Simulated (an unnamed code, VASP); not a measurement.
# Cross-check of NiO between VASP and the unnamed code, part 2 of 3

Aim: how closely do two programs agree when they are given the same cell, functional and k mesh? The cell is taken from a series of runs on this material, whose earlier steps may have relaxed, scaled, displaced or heated it; both programs get it as it stands.

VASP 6.6.1 and the unnamed code.

So far: The starting structure; the unnamed code: single point, LDA, DFT+U, pair 1.

### 3. VASP: single point, LDA, DFT+U, pair 1

Level of this step: LDA, DFT+U (Ni d 6.6 eV), spin-polarised from a ferrimagnetic start; plane waves and PAW (Ni, O) (VASP).

The same cell, functional (in two slightly different forms), mesh and smearing now go to VASP, with its own data sets.

Lines of VASP's logs that name or quote its potential files are left out.

INCAR

```
SYSTEM = NiO
PREC = Accurate
ENCUT = 520
EDIFF = 1E-06
NELM = 200
ISMEAR = -1
SIGMA = 0.05
LREAL = .FALSE.
ALGO = Normal
GGA = PW92
NBANDS = 35
ISPIN = 2
MAGMOM = 1.66 1.66 -1.62 0.21 0.01 0.01
LDAU = .TRUE.
LDAUTYPE = 2
LDAUL = 2 -1
LDAUU = 6.6 0
LDAUJ = 0 0
LDAUPRINT = 1
LASPH = .TRUE.
LMAXMIX = 4
LORBIT = 11
LWAVE = .FALSE.
LCHARG = .FALSE.
ISIF = 2
GGA_COMPAT = .FALSE.
KPAR = 2
```

POSCAR

```
NiO
1.0
    0.0000000000      2.0859016410      2.0859016410
   -2.0859016410      0.0000000000     -2.0859016410
   -4.1718032820     -4.1718032820      4.1718032820
Ni O
3 3
Direct
    1.0000000000      0.0000000000      1.0000000000
    0.3333333333      0.6666666667      0.6666666667
    0.6666666667      0.3333333333      0.3333333333
    0.6666666667      0.3333333333      0.8333333333
    1.0000000000      0.0000000000      0.5000000000
    0.3333333333      0.6666666667      0.1666666667
```

KPOINTS

```
Automatic mesh
0
Gamma
9 9 3
0 0 0
```

PAW data sets: Ni and O (LDA family, release 64).

Launch:

```console
mpirun -np 2 vasp_std
```

Numbers of over 12 decimals in the logs are rounded to 6 here.

Log:

```text
[banner, memory and clock lines left out]
running    2 mpi-ranks, on    1 nodes
 distrk:  each k-point on    1 cores,    2 groups
 distr:  one band on    1 cores,    1 groups

 POSCAR found type information on POSCAR NiO
 POSCAR found :  2 types and       6 ions
|                                                                             |
|               ----> ADVICE to this user running VASP <----                  |
|                                                                             |
|     You enforced a specific xc type in the INCAR file but a different       |
|     [... a line on the potential file left out ...]
|     I HOPE YOU KNOW WHAT YOU ARE DOING!                                     |
|                                                                             |

 LDA part: xc-table for (Slater(with rela. corr.)+PW92), standard interpolation
 POSCAR, INCAR and KPOINTS ok, starting setup
 FFT: planning ... GRIDC
 FFT: planning ... GRID_SOFT
 FFT: planning ... GRID
 WAVECAR not read
 entering main loop
       N       E                     dE             d eps       ncg     rms          rms(c)
DAV:   1     0.447730955274E+03    0.44773E+03   -0.22109E+04  4460   0.183E+03
DAV:   2     0.278934919166E+02   -0.41984E+03   -0.38376E+03  4418   0.410E+02
DAV:   3    -0.316069335275E+02   -0.59500E+02   -0.56297E+02  4785   0.168E+02
DAV:   4    -0.335628530859E+02   -0.19559E+01   -0.19400E+01  5036   0.319E+01
DAV:   5    -0.335943893903E+02   -0.31536E-01   -0.31526E-01  5478   0.387E+00    0.274E+01
DAV:   6    -0.330158041233E+02    0.57859E+00   -0.33369E+01  6007   0.113E+02    0.302E+01
DAV:   7    -0.343893168736E+02   -0.13735E+01   -0.80180E+00  5039   0.354E+01    0.165E+01
DAV:   8    -0.347220156740E+02   -0.33270E+00   -0.15952E+00  6418   0.178E+01    0.117E+01
DAV:   9    -0.349718627562E+02   -0.24985E+00   -0.36892E-01  5435   0.151E+01    0.214E+00
DAV:  10    -0.349739180629E+02   -0.20553E-02   -0.18600E-01  6314   0.490E+00    0.776E-01
DAV:  11    -0.349761919332E+02   -0.22739E-02   -0.44104E-02  4575   0.211E+00    0.362E-01
DAV:  12    -0.349766866273E+02   -0.49469E-03   -0.20512E-03  6240   0.612E-01    0.184E-01
DAV:  13    -0.349769928537E+02   -0.30623E-03   -0.81433E-04  6609   0.395E-01    0.854E-02
DAV:  14    -0.349770340743E+02   -0.41221E-04   -0.27349E-04  5302   0.139E-01    0.360E-02
DAV:  15    -0.349770440878E+02   -0.10013E-04   -0.21927E-05  5912   0.816E-02    0.162E-02
DAV:  16    -0.349770512927E+02   -0.72050E-05   -0.10854E-05  5921   0.472E-02    0.117E-02
DAV:  17    -0.349770551989E+02   -0.39062E-05   -0.30957E-06  3946   0.319E-02    0.737E-03
DAV:  18    -0.349770597206E+02   -0.45217E-05   -0.10222E-05  5590   0.506E-02    0.334E-03
DAV:  19    -0.349770602924E+02   -0.57176E-06   -0.32583E-06  4529   0.180E-02
   1 F= -.34977060E+02 E0= -.34977060E+02  d E =-.186612E-10  mag=     2.0000
```

Parts of OUTCAR (step 3):

```text
ion  position               nearest neighbor table
   1  0.000  0.000  0.000-   4 2.09   6 2.09   4 2.09   6 2.09   4 2.09   6 2.09   2 2.95   3 2.95
                             3 2.95   2 2.95   2 2.95   3 2.95
   2  0.333  0.667  0.667-   4 2.09   4 2.09   5 2.09   4 2.09   5 2.09   5 2.09   1 2.95   1 2.95
                             1 2.95   3 2.95   3 2.95   3 2.95
   3  0.667  0.333  0.333-   6 2.09   6 2.09   6 2.09   5 2.09   5 2.09   5 2.09   1 2.95   1 2.95
                             1 2.95   2 2.95   2 2.95   2 2.95
   4  0.667  0.333  0.833-   2 2.09   2 2.09   2 2.09   1 2.09   1 2.09   1 2.09
   5  0.000  0.000  0.500-   2 2.09   3 2.09   3 2.09   2 2.09   3 2.09   2 2.09
   6  0.333  0.667  0.167-   3 2.09   3 2.09   3 2.09   1 2.09   1 2.09   1 2.09

  LATTYP: Found a hexagonal cell.
 ALAT       =     2.9499103905
 C/A-ratio  =     2.4494897428

 Subroutine GETGRP returns: Found 12 space group operations
 (whereof 12 operations were pure point group operations)

The static configuration has the point symmetry D_3d.

 Found     31 irreducible k-points:

   k-points           NKPTS =     31   k-points in BZ     NKDIM =     31   number of bands    NBANDS=     35

   dimension x,y,z NGX =    24 NGY =   24 NGZ =   54
   dimension x,y,z NGXF=    48 NGYF=   48 NGZF=  108

   ENCUT  =  520.0 eV  38.22 Ry    6.18 a.u.   5.48  5.48 13.44*2*pi/ulx,y,z

   NELECT =      48.0000    total number of electrons

 k-points in reciprocal lattice and weights: Automatic mesh
   0.00000000  0.00000000  0.00000000       0.004
   0.11111111  0.00000000  0.00000000       0.025
   0.22222222  0.00000000  0.00000000       0.025
   0.33333333  0.00000000  0.00000000       0.025
   0.44444444  0.00000000  0.00000000       0.025
   0.11111111  0.11111111  0.00000000       0.025
   0.22222222  0.11111111 -0.00000000       0.049
   0.33333333  0.11111111 -0.00000000       0.049
   0.44444444  0.11111111  0.00000000       0.025
[...]
-0.22222222 -0.44444444  0.33333333       0.049
   0.33333333  0.33333333  0.33333333       0.016

atom =   1  type =  1  l = 2

 onsite density matrix

spin component  1

  0.9844 -0.0000 -0.0000 -0.0000  0.0000
 -0.0000  0.9844 -0.0000  0.0000  0.0000
 -0.0000 -0.0000  1.0372 -0.0000 -0.0000
 -0.0000  0.0000 -0.0000  0.9844 -0.0000
  0.0000  0.0000 -0.0000 -0.0000  1.0372

spin component  2

  0.9827 -0.0000  0.0003 -0.0000  0.0000
 -0.0000  0.9827  0.0002  0.0000 -0.0003
  0.0003  0.0002  0.1660  0.0002 -0.0000
 -0.0000  0.0000  0.0002  0.9827  0.0003
  0.0000 -0.0003 -0.0000  0.0003  0.1660

 occupancies and eigenvectors

  o =  0.1660  v =  0.0000  0.0000  0.0000  0.0000  0.0000 -0.0000  0.0003  0.0142 -0.0003  0.9999      0.0000  0.0000  0.0000  0.0000  0.0000  0.0000  0.0000  0.0000  0.0000  0.0000
  o =  0.1660  v =  0.0000  0.0000  0.0000  0.0000  0.0000 -0.0004 -0.0002  0.9999 -0.0002 -0.0142      0.0000  0.0000  0.0000  0.0000  0.0000  0.0000  0.0000  0.0000  0.0000  0.0000
  o =  0.9827  v =  0.0000  0.0000  0.0000  0.0000  0.0000 -0.2588  0.5412 -0.0002 -0.8001 -0.0005      0.0000  0.0000  0.0000  0.0000  0.0000  0.0000  0.0000  0.0000  0.0000  0.0000
  o =  0.9827  v =  0.0000  0.0000  0.0000  0.0000  0.0000  0.7744  0.6114  0.0005  0.1630 -0.0002      0.0000  0.0000  0.0000  0.0000  0.0000  0.0000  0.0000  0.0000  0.0000  0.0000
  o =  0.9828  v =  0.0000  0.0000  0.0000  0.0000  0.0000 -0.5774  0.5774 -0.0000  0.5774 -0.0000      0.0000  0.0000  0.0000  0.0000  0.0000  0.0000  0.0000  0.0000  0.0000  0.0000
  o =  0.9844  v =  0.8115  0.3273  0.0004  0.4842  0.0000  0.0000  0.0000  0.0000  0.0000  0.0000      0.0000  0.0000  0.0000  0.0000  0.0000  0.0000  0.0000  0.0000  0.0000  0.0000
  o =  0.9844  v =  0.0906  0.7480  0.0000 -0.6575 -0.0004  0.0000  0.0000  0.0000  0.0000  0.0000      0.0000  0.0000  0.0000  0.0000  0.0000  0.0000  0.0000  0.0000  0.0000  0.0000
[...]
o =  0.1769  v =  0.0000 -0.0005 -0.0094  0.0005 -1.0000  0.0000  0.0000  0.0000  0.0000  0.0000      0.0000  0.0000  0.0000  0.0000  0.0000  0.0000  0.0000  0.0000  0.0000  0.0000
  o =  0.9824  v =  0.2372  0.7952  0.0002 -0.5580 -0.0006  0.0000  0.0000  0.0000  0.0000  0.0000      0.0000  0.0000  0.0000  0.0000  0.0000  0.0000  0.0000  0.0000  0.0000  0.0000
  o =  0.9824  v = -0.7813 -0.1853 -0.0006 -0.5960 -0.0002  0.0000  0.0000  0.0000  0.0000  0.0000      0.0000  0.0000  0.0000  0.0000  0.0000  0.0000  0.0000  0.0000  0.0000  0.0000
  o =  0.9825  v = -0.5774  0.5774 -0.0000  0.5774  0.0000  0.0000  0.0000  0.0000  0.0000  0.0000      0.0000  0.0000  0.0000  0.0000  0.0000  0.0000  0.0000  0.0000  0.0000  0.0000
  o =  0.9844  v =  0.0000  0.0000  0.0000  0.0000  0.0000 -0.1987  0.5865 -0.0004 -0.7852 -0.0017      0.0000  0.0000  0.0000  0.0000  0.0000  0.0000  0.0000  0.0000  0.0000  0.0000
  o =  0.9844  v =  0.0000  0.0000  0.0000  0.0000  0.0000  0.7920  0.5680  0.0017  0.2239 -0.0004      0.0000  0.0000  0.0000  0.0000  0.0000  0.0000  0.0000  0.0000  0.0000  0.0000
  o =  0.9844  v =  0.0000  0.0000  0.0000  0.0000  0.0000  0.5774 -0.5774  0.0000 -0.5774  0.0000      0.0000  0.0000  0.0000  0.0000  0.0000  0.0000  0.0000  0.0000  0.0000  0.0000
  o =  1.0332  v =  0.0000  0.0000  0.0000  0.0000  0.0000  0.0000  0.0013  0.0000 -0.0013  1.0000      0.0000  0.0000  0.0000  0.0000  0.0000  0.0000  0.0000  0.0000  0.0000  0.0000
  o =  1.0332  v =  0.0000  0.0000  0.0000  0.0000  0.0000 -0.0015 -0.0007  1.0000 -0.0007 -0.0000      0.0000  0.0000  0.0000  0.0000  0.0000  0.0000  0.0000  0.0000  0.0000  0.0000

 average (electrostatic) potential at core
       1 -84.3800       2 -84.3800       3 -84.3177       4 -68.7367       5 -68.8745
       6 -68.8745

 E-fermi :   7.2600

 spin component 1
 k-point     1 :       0.0000    0.0000    0.0000
  band No.  band energies     occupation
    ...
     21       5.0769      1.00000
     22       5.0769      1.00000
     23       5.0819      1.00000
     24       6.2203      1.00000
     25       6.2203      1.00000
     26       9.3860      0.00000
     27       9.8163      0.00000
     28       9.8165      0.00000
     29      12.8556      0.00000
     30      12.8811      0.00000
    ...

 k-point     2 :       0.1111    0.0000    0.0000
  band No.  band energies     occupation
    ...
     21       4.7367      1.00000
     22       5.2956      1.00000
     23       5.3549      1.00000
     24       5.7366      1.00000
     25       6.0556      1.00000
     26       9.6059      0.00000
     27       9.8339      0.00000
     28      10.1866      0.00000
     29      13.4235      0.00000
     30      13.4814      0.00000
    ...

 k-point     3 :       0.2222    0.0000    0.0000
  band No.  band energies     occupation
    ...
     21       4.4900      1.00000
     22       4.7527      1.00000
     23       5.3723      1.00000
     24       5.5364      1.00000
     25       5.7945      1.00000
     26       9.5128      0.00000
     27       9.8698      0.00000
     28      11.7106      0.00000
     29      14.3735      0.00000
     30      14.5501      0.00000
    ...

 k-point     4 :       0.3333    0.0000    0.0000
  band No.  band energies     occupation
    ...
     21       4.1251      1.00000
     22       4.5382      1.00000
     23       4.9803      1.00000
     24       5.4921      1.00000
     25       5.8568      1.00000
     26       9.7189      0.00000
     27       9.8998      0.00000
     28      13.1430      0.00000
     29      14.3296      0.00000
     30      15.1834      0.00000
    ...

 k-point     5 :       0.4444    0.0000    0.0000
  band No.  band energies     occupation
    ...
     21       4.0901      1.00000
     22       4.4884      1.00000
     23       4.7137      1.00000
     24       5.5127      1.00000
     25       5.9131      1.00000
     26       9.9145      0.00000
     27       9.9303      0.00000
     28      13.7511      0.00000
     29      14.1951      0.00000
     30      14.8820      0.00000
    ...

 k-point     6 :       0.1111    0.1111    0.0000
  band No.  band energies     occupation
    ...
     21       4.8265      1.00000
     22       5.0600      1.00000
     23       5.0680      1.00000
     24       5.4278      1.00000
     25       5.9348      1.00000
     26       9.6050      0.00000
     27       9.7464      0.00000
     28      11.3050      0.00000
     29      14.2139      0.00000
     30      14.3026      0.00000
    ...

  Total       -6.1786930     -6.1786930     -6.1786930     -0.0252161      0.0252161      0.0252161
  in kB     -181.7918752   -181.7918752   -181.7918752     -0.7419165      0.7419165      0.7419165
  external PRESSURE =    -181.7918752 kB  Pullay stress =       0.0000000 kB

  energy-cutoff  :      520.00
  volume of cell :       54.45
      direct lattice vectors                 reciprocal lattice vectors
     0.000000000  2.085901641  2.085901641    -0.159802997  0.319605994  0.159802997
    -2.085901641  0.000000000 -2.085901641    -0.319605994  0.159802997 -0.159802997
    -4.171803282 -4.171803282  4.171803282    -0.079901498 -0.079901498  0.079901498

 POSITION                                       TOTAL-FORCE (eV/Angst)
 -----------------------------------------------------------------------------------
      0.00000      0.00000      0.00000        -0.024954     -0.024954      0.024954
     -4.17180     -2.08590      2.08590         0.024954      0.024954     -0.024954
     -2.08590      0.00000      2.08590         0.000000     -0.000000      0.000000
     -4.17180     -2.08590      4.17180         0.000000     -0.000000      0.000000
     -2.08590     -2.08590      2.08590         0.014607      0.014607     -0.014607
     -2.08590     -0.00000      0.00000        -0.014607     -0.014607      0.014607
 -----------------------------------------------------------------------------------
    total drift:                               -0.000000     -0.000000      0.000000

  FREE ENERGIE OF THE ION-ELECTRON SYSTEM (eV)
  ---------------------------------------------------
  free  energy   TOTEN  =       -34.9770602924 eV

  energy  without entropy=      -34.9770602924  energy(sigma->0) =      -34.97706029

 total charge
# of ion       s       p       d       tot
------------------------------------------
    1        0.349   0.432   8.278   9.059
    2        0.349   0.432   8.278   9.059
    3        0.347   0.430   8.291   9.068
    4        1.534   3.452   0.000   4.986
    5        1.537   3.442   0.000   4.979
    6        1.537   3.442   0.000   4.979
--------------------------------------------------
tot          5.652  11.630  24.848  42.130

 magnetization (x)
# of ion       s       p       d       tot
------------------------------------------
    1        0.003   0.004   1.745   1.752
    2        0.003   0.004   1.745   1.752
    3        0.004   0.006  -1.716  -1.706
    4        0.018   0.162   0.000   0.179
    5        0.001   0.006   0.000   0.007
    6        0.001   0.006   0.000   0.007
--------------------------------------------------
tot          0.029   0.188   1.774   1.991

[... 6 further parts left out ...]
```

The magnetic state follows from one typed start and may not be the lowest.

### 4. Comparison

Known differences besides the potentials themselves: VASP starts from the moments at which the unnamed code ended; U acts on the PAW sphere in VASP and on atomic orbitals in the unnamed code, so only states and trends compare; the data sets hold 72 valence electrons in the unnamed code (on its default PAW (the set named soft_2) files) and 48 in VASP; the cutoff is 420 eV in the unnamed code and 520 eV in VASP; VASP's log shows a relativistic correction to its local exchange, the unnamed code's none; site moments are counted in spheres of each program's own size. Total energies have different zeros and are not compared.

Compared:

```
              quantity  unnamed  VASP  difference
gap on the k mesh (eV)   2.358  2.736      -0.378
     total moment (μB)    2.00   2.00        0.00
    moment on Ni1 (μB)    1.66   1.75       -0.09
    moment on Ni2 (μB)    1.66   1.75       -0.09
    moment on Ni3 (μB)   -1.62  -1.71       +0.09
     moment on O4 (μB)    0.21   0.18       +0.03
```

A gap on the mesh is an upper bound, since the band edges may lie between its points.

### 5. Other set-ups

Further runs change the set-up of one program: the unnamed code's method, potentials or start, or VASP's data sets, cutoff or form of LDA. The table gives the unnamed code less VASP for each quantity, since a change that brings one quantity closer may part another.

```
                                   run  gap on the k mesh (eV)  total moment (μB)
                              as above                   -0.38                  0
VASP with the data sets Ni_sv_GW and O                   -0.44                  0
```

### 6. The unnamed code: single point, LDA, DFT+U, pair 2

With cell and atoms fixed, the geometry can't cause a difference; cores, projectors, grids and the points listed under the comparison can.

The cell is taken from a series of runs on this material, whose earlier steps may have relaxed, scaled, displaced or heated it; both programs get it as it stands.

input.yaml

```yaml
crystal:
  lattice:
    - [0.0, 2.085901641, 2.085901641]
    - [-2.085901641, 0.0, -2.085901641]
    - [-4.171803282, -4.171803282, 4.171803282]
  atoms:
    - { symbol: Ni, position: [0.0, 0.0, 0.0], spin: 2.0 }
    - { symbol: Ni, position: [0.333333333, 0.666666667, 0.666666667], spin: 2.0 }
    - { symbol: Ni, position: [0.666666667, 0.333333333, 0.333333333], spin: 2.0 }
    - { symbol: O, position: [0.666666667, 0.333333333, 0.833333333] }
    - { symbol: O, position: [0.0, 0.0, 0.5] }
    - { symbol: O, position: [0.333333333, 0.666666667, 0.166666667] }
magnetization:
  spin_polarized: true
kpoints:
  mp_grid: { grid: [9, 9, 3] }
hamiltonian:
  xc: lda
  hubbard:
    sites:
      - { species: Ni, l: d, u_eff: 8.4 }
      - { site: 0, l: d, u_eff: 8.4, starting_ns: [{ spin: up, occupation_matrix: ni1_major }, { spin: down, occupation_matrix: ni1_minor }] }
      - { site: 1, l: d, u_eff: 8.4, starting_ns: [{ spin: up, occupation_matrix: ni1_major }, { spin: down, occupation_matrix: ni1_minor }] }
      - { site: 2, l: d, u_eff: 8.4, starting_ns: [{ spin: up, occupation_matrix: ni1_major }, { spin: down, occupation_matrix: ni1_minor }] }
    projectors: ortho-atomic
    occupation_matrices:
      ni1_major:
        matrix:
          - [0.998, 0.0, 0.0, 0.0, 0.0]
          - [0.0, 0.999, 0.0, 0.0, 0.0]
          - [0.0, 0.0, 0.999, 0.0, 0.0]
          - [0.0, 0.0, 0.0, 0.998, 0.0]
          - [0.0, 0.0, 0.0, 0.0, 0.999]
      ni1_minor:
        matrix:
          - [0.138, 0.0, 0.0, 0.0, 0.0]
          - [0.0, 0.997, 0.0, 0.0, 0.0]
          - [0.0, 0.0, 0.997, 0.0, 0.0]
          - [0.0, 0.0, 0.0, 0.138, 0.0]
          - [0.0, 0.0, 0.0, 0.0, 0.997]
scf:
  occupations: { method: fermi_dirac, width: 0.05 }
output:
  eigenvalues: true
```

Launch:

```console
dft run input.yaml --threads 4 --pin off --max-ram 8192MiB --backend cpu --events-out ev --progress --plain --runs-dir out
```

Log:

```text
[...]
Crystal: 6 atoms, lattice volume = 54.454 Å³
Basis set: ecut = 420 eV, 1057 PW (Γ)
Bands: 47, of which v1, the nominal top of the filled ones, is band 36 counted from 1 (35 counted from 0)
Symmetry: 36 space group operations
[...]
k-points: 31 of 243
[...]
Starting moments: Σ|m| = 6 μB on 3 of 6 sites
[...]
k-point 1 ↑: bands = [... 32 lower, 10.9454, 11.9027, 11.9027, 12.4226, 12.4226, 13.3089, 13.3089, 16.5905, ... 7 higher]
  k-point 2 ↑: bands = [... 32 lower, 11.0795, 11.7720, 11.8978, 12.0783, 12.4311, 12.7547, 13.2221, 16.5211, ... 7 higher]
  k-point 30 ↓: bands = [... 32 lower, 10.5069, 16.6257, 16.6257, 16.6257, 17.2491, 17.2491, 17.2491, 23.2029, ... 7 higher]
Occupation matrices written to <dir>
[key lines of the parts left out:]
SCF converged after 12 iterations
Magnetization: 6.0000 μB (39.0000 up, 33.0000 down)
Free energy (F): -18976.137007 eV
Fermi energy:    14.555860 eV
```

Wall time 3.1 s (4 threads of Arm Neoverse V2, shared host); peak memory 0.44 GiB.

(Continued in part 3 of 3.)

[Lines on the potential files, build, host, timing and source positions are cut from VASP's logs without a mark.]

[Logs are printed without paths, hosts, clocks, repeated set-up lines and the standing remarks that a program may print on its own settings, such as how far it seeks lower states.]

[Hosts, paths, dates, database ids (printed as entryN), source tags and the programs' standing remarks are cut or masked in the printed files.]

[VASP runs that did not converge can be left out without a line of their own.]
